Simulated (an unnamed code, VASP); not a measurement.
**TaS2 in two plane-wave programs**

Wanted: the spread between two codes on one cell, functional and k mesh. Of the first pair: The structure shown is the start of the unnamed-code relaxation below; VASP solves that cell, so the two are compared at the walk's first step.

Calculated with the unnamed code; plane waves, with VASP 6.6.1 beside it; PBEsol with D3(BJ).

## (1) Set-up

The cell holds 3 atoms: 2 S and 1 Ta. Cell: a = 3.382 Å, b = 3.382 Å, c = 18.030 Å, α = 90.0°, β = 90.0°, γ = 120.0°. It derives from TaS2. As first built, before any earlier steps moved the atoms or strained the cell (in the runner's words): kind sheets cut from a layered crystal; sheets 1. Vacuum lies along c.

## (2) the unnamed code: relaxation, PBEsol with D3(BJ)

The unnamed code runs on its default PAW (the set named soft_2) files.

The two programs are compared at the cell with which this relaxation starts, whose forces are those of its first step.

Input file input.yaml:

```yaml
crystal:
  lattice:
    - [3.381812469, 0.0, 0.0]
    - [-1.690906234, 2.928735509, 0.0]
    - [0.0, 0.0, 18.0302741349]
  atoms:
    - { symbol: S, position: [0.666666667, 0.333333333, 0.584032947] }
    - { symbol: Ta, position: [0.0, 0.0, 0.499969788], spin: -0.6 }
    - { symbol: S, position: [0.333333333, 0.666666667, 0.415967053] }
magnetization:
  spin_polarized: true
kpoints:
  mp_grid: { grid: [12, 12, 1] }
scf:
  occupations: { method: fermi_dirac, width: 0.05 }
  n_extra_bands: 8
hamiltonian:
  xc: pbesol
  pseudopotentials: { kind: paw }
  dispersion: d3bj
output:
  forces: true
  write_potential: true
  volumetric_format: []
relax:
  f_tol: 0.03
  max_steps: 45
  cell: { fix: [c, alpha, beta] }
```

Command:

```
$ dft run input.yaml --threads 2 --pin off --max-ram 4096MiB --backend cpu --events-out ev --progress --plain --runs-dir out
```

Numbers of over 12 decimals in the logs are rounded to 6 here.

Output:

```text
scf.n_extra_bands = 8 over 13 filled bands (N_el = 25.0): the run solves 21 bands
Engine: dft, aarch64-unknown-linux-gnu
Pseudopotentials: kind: paw
Pseudopotential: S, paw, valence charge 6, recommended cutoff 420 eV (normal), S.paw
Pseudopotential: Ta, paw, valence charge 13, recommended cutoff 420 eV (normal), Ta.paw
Functional definition: PBEsol
  exchange = pbesol_x
  correlation = pbesol_c
Crystal: 3 atoms, lattice volume = 178.580 Å³
Basis set: ecut = 420 eV, 3517 PW (Γ), exchange–correlation on 48×48×250 points (8 copies of the dense FFT grid, shifted against one another)
Bands: 21, of which v1, the nominal top of the filled ones, is band 13 counted from 1 (12 counted from 0)
Symmetry: 6 space group operations
Space group: P3m1 (ITA 156), of the structure as read, at distance tolerance 5.6e-5 Å
Magnetic group: BNS 156.49 (UNI 1279), of the structure as read, at distance tolerance 5.6e-5 Å
k-points: 19 of 144 (time reversal used)
Non-local potential: S, projectors of the file, l = 0: 2, l = 1: 2, l = 2: 2
Non-local potential: Ta, projectors of the file, l = 0: 3, l = 1: 2, l = 2: 2, l = 3: 1
PAW form: soft (Blöchl's): semilocal exchange-correlation on the pseudo side does not see the compensation charge
PAW frozen core: S, regenerated for the run's functional, and the local potential with it (the file was generated under x = pbe(κ = 0.804, μ = 0.219515), c = pbe(β = 0.066725))
PAW frozen core: Ta, regenerated for the run's functional, and the local potential with it (the file was generated under x = pbe(κ = 0.804, μ = 0.219515), c = pbe(β = 0.066725))
PAW one-centre angular grid: S, 110 points (default); XC on 64 Gauss nodes
PAW one-centre angular grid: Ta, 590 points (default); XC on 64 Gauss nodes
Initial density: superposition of atomic densities (neutral atoms: chi_scale 0, normalization atom)
Starting moments: Σ|m| = 0.6 μB on 1 of 3 sites
Initial wavefunctions: pseudopotential atomic-orbital guess
Functional: x = pbesol(κ = 0.804, μ = 0.123457), c = pbesol(β = 0.046)
SCF iter   1: F=—  HF=-11580.771925 eV  |F-HF|=—  |Δ(HF+E_count)|=         —  Δρ=1.48e-2 (↑1.28e-2 ↓1.48e-2)  dr2=1.66e0  dr2_m=1.68e-2  M=-0.250 μB ∫|m|=0.319 μB  β_m=0.30  ethr=3.10e-3  ⟨swp⟩=8.7  Hψ=5384  notcnv=0  defer=5
Mixer restart at iter 1: flushing history
preconditioner: auto → LDOS  [metal: Δε(μ)=0.004 eV  Ē_g=11.041 eV  σ=0.050 eV  W_gap=0.02  n_scr=10 (ndim 8)  ℏωp=11.5 eV  f_vac=0.625  D(μ)=1.48/eV (n_scr^D=6)]
spin=Collinear: LDOS preconditioning applied to the charge; magnetization (m = ρ↑ − ρ↓) channel mixes plain (no charge-response kernel on spin).
SCF iter   2: F=—  HF=-11580.352712 eV  |F-HF|=—  |Δ(HF+E_count)|=   4.19e-1  Δρ=9.92e-3 (↑8.21e-3 ↓9.92e-3)  dr2=6.30e-1  dr2_m=9.95e-3  M=-0.220 μB ∫|m|=0.291 μB  β_m=0.49  ethr=3.10e-3  ⟨swp⟩=2.7  Hψ=1532  notcnv=0  defer=90
SCF iter   3: F=—  HF=-11580.165715 eV  |F-HF|=—  |Δ(HF+E_count)|=   1.87e-1  Δρ=3.13e-3 (↑2.45e-3 ↓3.13e-3)  dr2=3.37e-2  dr2_m=2.17e-3  M=-0.152 μB ∫|m|=0.212 μB  β_m=0.65  ethr=2.52e-3  ⟨swp⟩=2.3  Hψ=1279  notcnv=0  defer=90
SCF iter   4: F=—  HF=-11580.176812 eV  |F-HF|=—  |Δ(HF+E_count)|=         —  Δρ=1.33e-3 (↑1.15e-3 ↓1.33e-3)  dr2=4.26e-4  dr2_m=2.38e-3  M=-0.050 μB ∫|m|=0.078 μB  β_m=0.65  ethr=1.35e-4  ⟨swp⟩=2.9  Hψ=1525  notcnv=0  defer=87
SCF iter   5: F=—  HF=-11580.177463 eV  |F-HF|=—  |Δ(HF+E_count)|=   6.51e-4  Δρ=6.63e-4 (↑6.63e-4 ↓6.55e-4)  dr2=2.53e-5  dr2_m=6.99e-4  M=-0.031 μB ∫|m|=0.048 μB  β_m=0.82  ethr=1.70e-6  ⟨swp⟩=2.4  Hψ=1460  notcnv=0  defer=87
SCF iter   6: F=—  HF=-11580.177802 eV  |F-HF|=—  |Δ(HF+E_count)|=   3.39e-4  Δρ=1.22e-4 (↑1.22e-4 ↓1.05e-4)  dr2=9.88e-6  dr2_m=2.01e-5  M=-0.006 μB ∫|m|=0.010 μB  β_m=0.91  ethr=1.01e-7  ⟨swp⟩=3.3  Hψ=1794  notcnv=0  defer=87
SCF iter   7: F=—  HF=-11580.177824 eV  |F-HF|=—  |Δ(HF+E_count)|=   2.21e-5  Δρ=2.38e-5 (↑1.67e-5 ↓2.38e-5)  dr2=2.42e-6  dr2_m=5.16e-7  M=-0.001 μB ∫|m|=0.002 μB  β_m=0.85  ethr=3.95e-8  ⟨swp⟩=2.6  Hψ=1581  notcnv=0  defer=87
SCF iter   8: F=—  HF=-11580.177825 eV  |F-HF|=—  |Δ(HF+E_count)|=   2.58e-7  Δρ=2.86e-6 (↑2.86e-6 ↓2.60e-6)  dr2=2.30e-8  dr2_m=8.43e-9  M=-0.000 μB ∫|m|=0.000 μB  β_m=0.89  ethr=9.68e-9  ⟨swp⟩=2.4  Hψ=1150  notcnv=0  defer=87
SCF iter   9: F=—  HF=-11580.177825 eV  |F-HF|=—  |Δ(HF+E_count)|=   6.51e-8  Δρ=9.90e-7 (↑9.90e-7 ↓9.81e-7)  dr2=7.30e-9  dr2_m=5.76e-10  M=-0.000 μB ∫|m|=0.000 μB  β_m=0.80  ethr=9.20e-11  ⟨swp⟩=3.6  Hψ=1657  notcnv=0  defer=87
SCF iter  10: F=—  HF=-11580.177825 eV  |F-HF|=—  |Δ(HF+E_count)|=   6.22e-9  Δρ=3.17e-7 (↑3.08e-7 ↓3.17e-7)  dr2=2.24e-10  dr2_m=1.21e-10  M=-0.000 μB ∫|m|=0.000 μB  β_m=0.83  ethr=2.92e-11  ⟨swp⟩=2.4  Hψ=1196  notcnv=0  defer=87
[...]
SCF 3 converged in 8 iterations: F = -11580.223218 eV  dr2 = 1.34e-10
relax step   3: F+E_penalty+E_count = -11580.22321766 eV  Δ(F+E_penalty+E_count) = -9.874e-3 eV  max|allowed force component| = 2.400e-2 eV/Å  Δτ_max = 0.0266 Å  P = -0.007 GPa  Ω = 170.470 Å³  energy of the carried Pulay correction = +3.969e-4 eV  fix = [c, alpha, beta]  reactions: c +0.059 GPa  (8 SCF iters, dr2 threshold 3.00e-7 eV, accepted)
Initial wavefunctions: pseudopotential atomic-orbital guess (no wavefunctions were taken with the density)
iter 1 solved again at ethr=1.09e-6 eV; its pass at ethr=3.10e-3 eV (dr2=2.72e-4 eV) is discarded
SCF iter   1: F=—  HF=-11580.222998 eV  |F-HF|=—  |Δ(HF+E_count)|=         —  Δρ=1.23e-5 (↑1.23e-5 ↓1.23e-5)  dr2=1.08e-7  dr2_m=1.34e-11  M=0.000 μB ∫|m|=0.000 μB  β_m=0.65  ethr=1.09e-6  ⟨swp⟩=4.1  Hψ=7894  notcnv=0
eigensolver tolerance schedule: the retry pair's looser diagonalisation over-reported the residual by 2528.86 of it (diagonalisation noise at 7.92 of the residual, at the tolerance the schedule requests for it); recorded, not acted on — ethr = c·dr2/N_el stays at c = 1.0e-1
preconditioner: auto → LDOS  [metal: Δε(μ)=0.071 eV  Ē_g=10.691 eV  σ=0.050 eV  W_gap=0.32  n_scr=10 (ndim 8)  ℏωp=11.7 eV  f_vac=0.634  D(μ)=1.54/eV (n_scr^D=6)]
spin=Collinear: LDOS preconditioning applied to the charge; magnetization (m = ρ↑ − ρ↓) channel mixes plain (no charge-response kernel on spin).
SCF iter   2: F=—  HF=-11580.222897 eV  |F-HF|=—  |Δ(HF+E_count)|=   1.01e-4  Δρ=4.29e-6 (↑4.28e-6 ↓4.29e-6)  dr2=1.30e-8  dr2_m=4.98e-12  M=0.000 μB ∫|m|=0.000 μB  β_m=0.63  ethr=4.30e-10  ⟨swp⟩=3.9  Hψ=1668  notcnv=0
SCF iter   3: F=—  HF=-11580.222897 eV  |F-HF|=—  |Δ(HF+E_count)|=   2.19e-8  Δρ=3.66e-7 (↑3.66e-7 ↓3.55e-7)  dr2=3.80e-10  dr2_m=1.09e-12  M=0.000 μB ∫|m|=0.000 μB  β_m=0.62  ethr=5.20e-11  ⟨swp⟩=2.5  Hψ=1263  notcnv=0
SCF iter   4: F=—  HF=-11580.222897 eV  |F-HF|=—  |Δ(HF+E_count)|=  7.04e-10  Δρ=1.35e-7 (↑1.35e-7 ↓1.34e-7)  dr2=5.82e-11  dr2_m=4.79e-13  M=0.000 μB ∫|m|=0.000 μB  β_m=0.72  ethr=1.52e-12  ⟨swp⟩=3.0  Hψ=1512  notcnv=0
SCF iter   5: F=-11580.222897 eV  HF=-11580.222897 eV  |F-HF|=1.64e-11  |Δ(HF+E_count)|=  1.22e-10  Δρ=3.39e-8 (↑2.99e-8 ↓3.39e-8)  dr2=1.07e-11  dr2_m=5.98e-14  M=0.000 μB ∫|m|=0.000 μB  ethr=1.00e-12  ⟨swp⟩=8.3  Hψ=4365  notcnv=0
the starting moments were not kept: the SCF closed with an absolute magnetisation of 7.1e-7 μB, where they sum to 0.6 μB in size (1 site). That is at most 0.1 of that sum. Measured as dr2_m measures the in/out step, that magnetisation stands 6.0e-14 eV from none, at or under the dr2_threshold of 3.0e-11 eV: it is no larger than a step whose dr2_m would equal this threshold.
SCF 4 converged in 5 iterations: F = -11580.222897 eV  dr2 = 1.07e-11
relax step   4: F+E_penalty+E_count = -11580.22289736 eV  Δ(F+E_penalty+E_count) = +3.203e-4 eV  max|allowed force component| = 2.412e-2 eV/Å  Δτ_max = 0.0000 Å  P = -0.009 GPa  Ω = 170.470 Å³  fix = [c, alpha, beta]  reactions: c +0.059 GPa  stress off target by 4.24e-2 GPa on what of the cell is left free  SCF on the basis re-selected at this cell (its energy is not comparable with the rows above)  (5 SCF iters)
basis re-selected at this cell: Δ(F+E_penalty+E_count) = +3.203e-4 eV, ΔP = -0.002 GPa vs the last step (what re-selecting the basis moved, of the pressure what is left beyond the Pulay correction that the steps carried, after the strain that the cell walked since its last selection, with what the two solves' SCF thresholds leave and, on support functions, any second-order correction that the steps lacked; it is no m [...]
WARN: The input density's exchange-correlation potential varies sharply where the density is thin. Do not read a vacuum level from v_tot or v_xc, or from such a field of the output density. On a cell that repeats whose density bears no net charge and no dipole along the vacuum's axis use v_es (v_loc + v_h of the components); under efield.dipole_correction with no amplitude use v_es + v_field, which holds any external [...]
SCF converged after 5 iterations
Magnetization: 0.0000 μB (12.5000 up, 12.5000 down)
Absolute magnetization: 0.0000 μB (∫|ρ↑−ρ↓|, with the PAW one-centre terms)
Spin contamination: 0.0000 ħ² per cell (⟨S²⟩ above its minimum at these occupations)
Per-site moments (μB) at R_I (Å): [(-3.537596202539768e-8, 1.010843), (2.92312795779631e-7, 1.010831), (-3.501402888304385e-8, 1.010831)]
Free energy (F): -11580.222897 eV
Harris-Foulkes:  -11580.222897 eV  (|F-HF|=1.64e-11)
Internal energy: -11580.210360 eV  (E = F + TS)
E sigma→0 (E₀):  -11580.216629 eV
Entropy (-TS):   -0.012538 eV (-4.179 meV/atom)
Fermi energy:    0.166654 eV
--- Per-component energies (eV) ---
  E_band       = -446.146197
  E_kinetic    = 581.145135
  E_local      = -11631.535135  (includes V_loc(G=0)·N_el)
  E_nonlocal   = 74.451211
  E_hartree    = 5517.341148
  E_xc         = -409.977355
  E_vxc        = -379.447789  (∫ρ·V_xc dr)
  E_paw        = -9441.037516  (= ΣΔE_a)
  E_vpaw       = -125.441853  (= ΣTr[D̂ρ^β])
  E_aug_tail   = 0.000145  (compensation charges beyond the density's cutoff)
  E_ewald      = 3729.770737
  E_disp       = -0.706275  (pairwise vdW)
  E_core_change = 0.337545  (= ΣΔE_core)
  E_smearing   = -0.012538  (= −TS)
  E_closure    = -0.000000  (closes the sum)
  Σ components = -11580.222897   (vs F -11580.222897, Δ=0.00e0)
--- Forces (eV/Å), atoms counted from 1 ---
  atom   1  S      0.00000000     0.00000000     0.02351068
  atom   2  Ta    -0.00000000    -0.00000000     0.00060844
  atom   3  S     -0.00000000    -0.00000000    -0.02411910
  max |Σ_I F_I| component: 2.07e-8 eV/Å
--- Stress (GPa, compression-positive) ---
       -0.042445       0.000000       0.000000
        0.000000      -0.042445      -0.000000
        0.000000      -0.000000       0.058557
  P = ⅓ Tr σ = -0.0088 GPa (-0.088 kbar)
--- Band table (eV; the first three rows and the last of 38) ---
  k-point 0 ↑: bands = [... 9 lower, -2.5626, -0.4103, -0.4103, 0.3260, 0.3260, 0.4521, 4.3037, 4.3037, ... 4 higher]
  k-point 1 ↑: bands = [... 9 lower, -2.2464, -1.2904, -0.8745, 0.3094, 0.8151, 0.8598, 3.9374, 4.2696, ... 4 higher]
  k-point 2 ↑: bands = [... 9 lower, -2.6934, -1.9066, -1.4323, 0.0268, 1.3521, 1.4452, 3.5665, 4.2710, ... 4 higher]
  k-point 18 ↓: bands = [... 9 lower, -3.4861, -3.4861, -3.3525, 1.7391, 1.8271, 1.8271, 4.7061, 4.7061, ... 4 higher]
--- Relaxed structure (3 steps of the walk, 3 accepted, 1 SCFs on fresh bases) ---
  F+E_penalty+E_count = -11580.22289736 eV   max|allowed force component| = 2.412e-2 eV/Å   (the final SCF, on the basis selected at the relaxed cell)
  cell:  # Å, volume = 170.4695 Å³
    - [3.304128, -2.8204387794171636e-10, 0]
    - [-1.652064, 2.861459, 0]
    - [0, 0, 18.0302741349]
  atoms:
    - { symbol: S, position: [0.666667, 0.333333, 0.585300] }
    - { symbol: Ta, position: [0, 0, 0.499989] }
    - { symbol: S, position: [0.333333, 0.666667, 0.414681] }
```

Elapsed: 27 s, on 2 threads of Arm Neoverse V2, shared host; peak memory 0.47 GiB.

(Continued in part 2 of 2.)

[Lines on the potential files, build, host, timing and source positions are cut from VASP's logs without a mark.]

[Logs are printed without paths, hosts, clocks, repeated set-up lines and the standing remarks that a program may print on its own settings, such as how far it seeks lower states.]

[Hosts, paths, dates, database ids (printed as entryN), source tags and the programs' standing remarks are cut or masked in the printed files.]

[VASP runs that did not converge can be left out without a line of their own.]
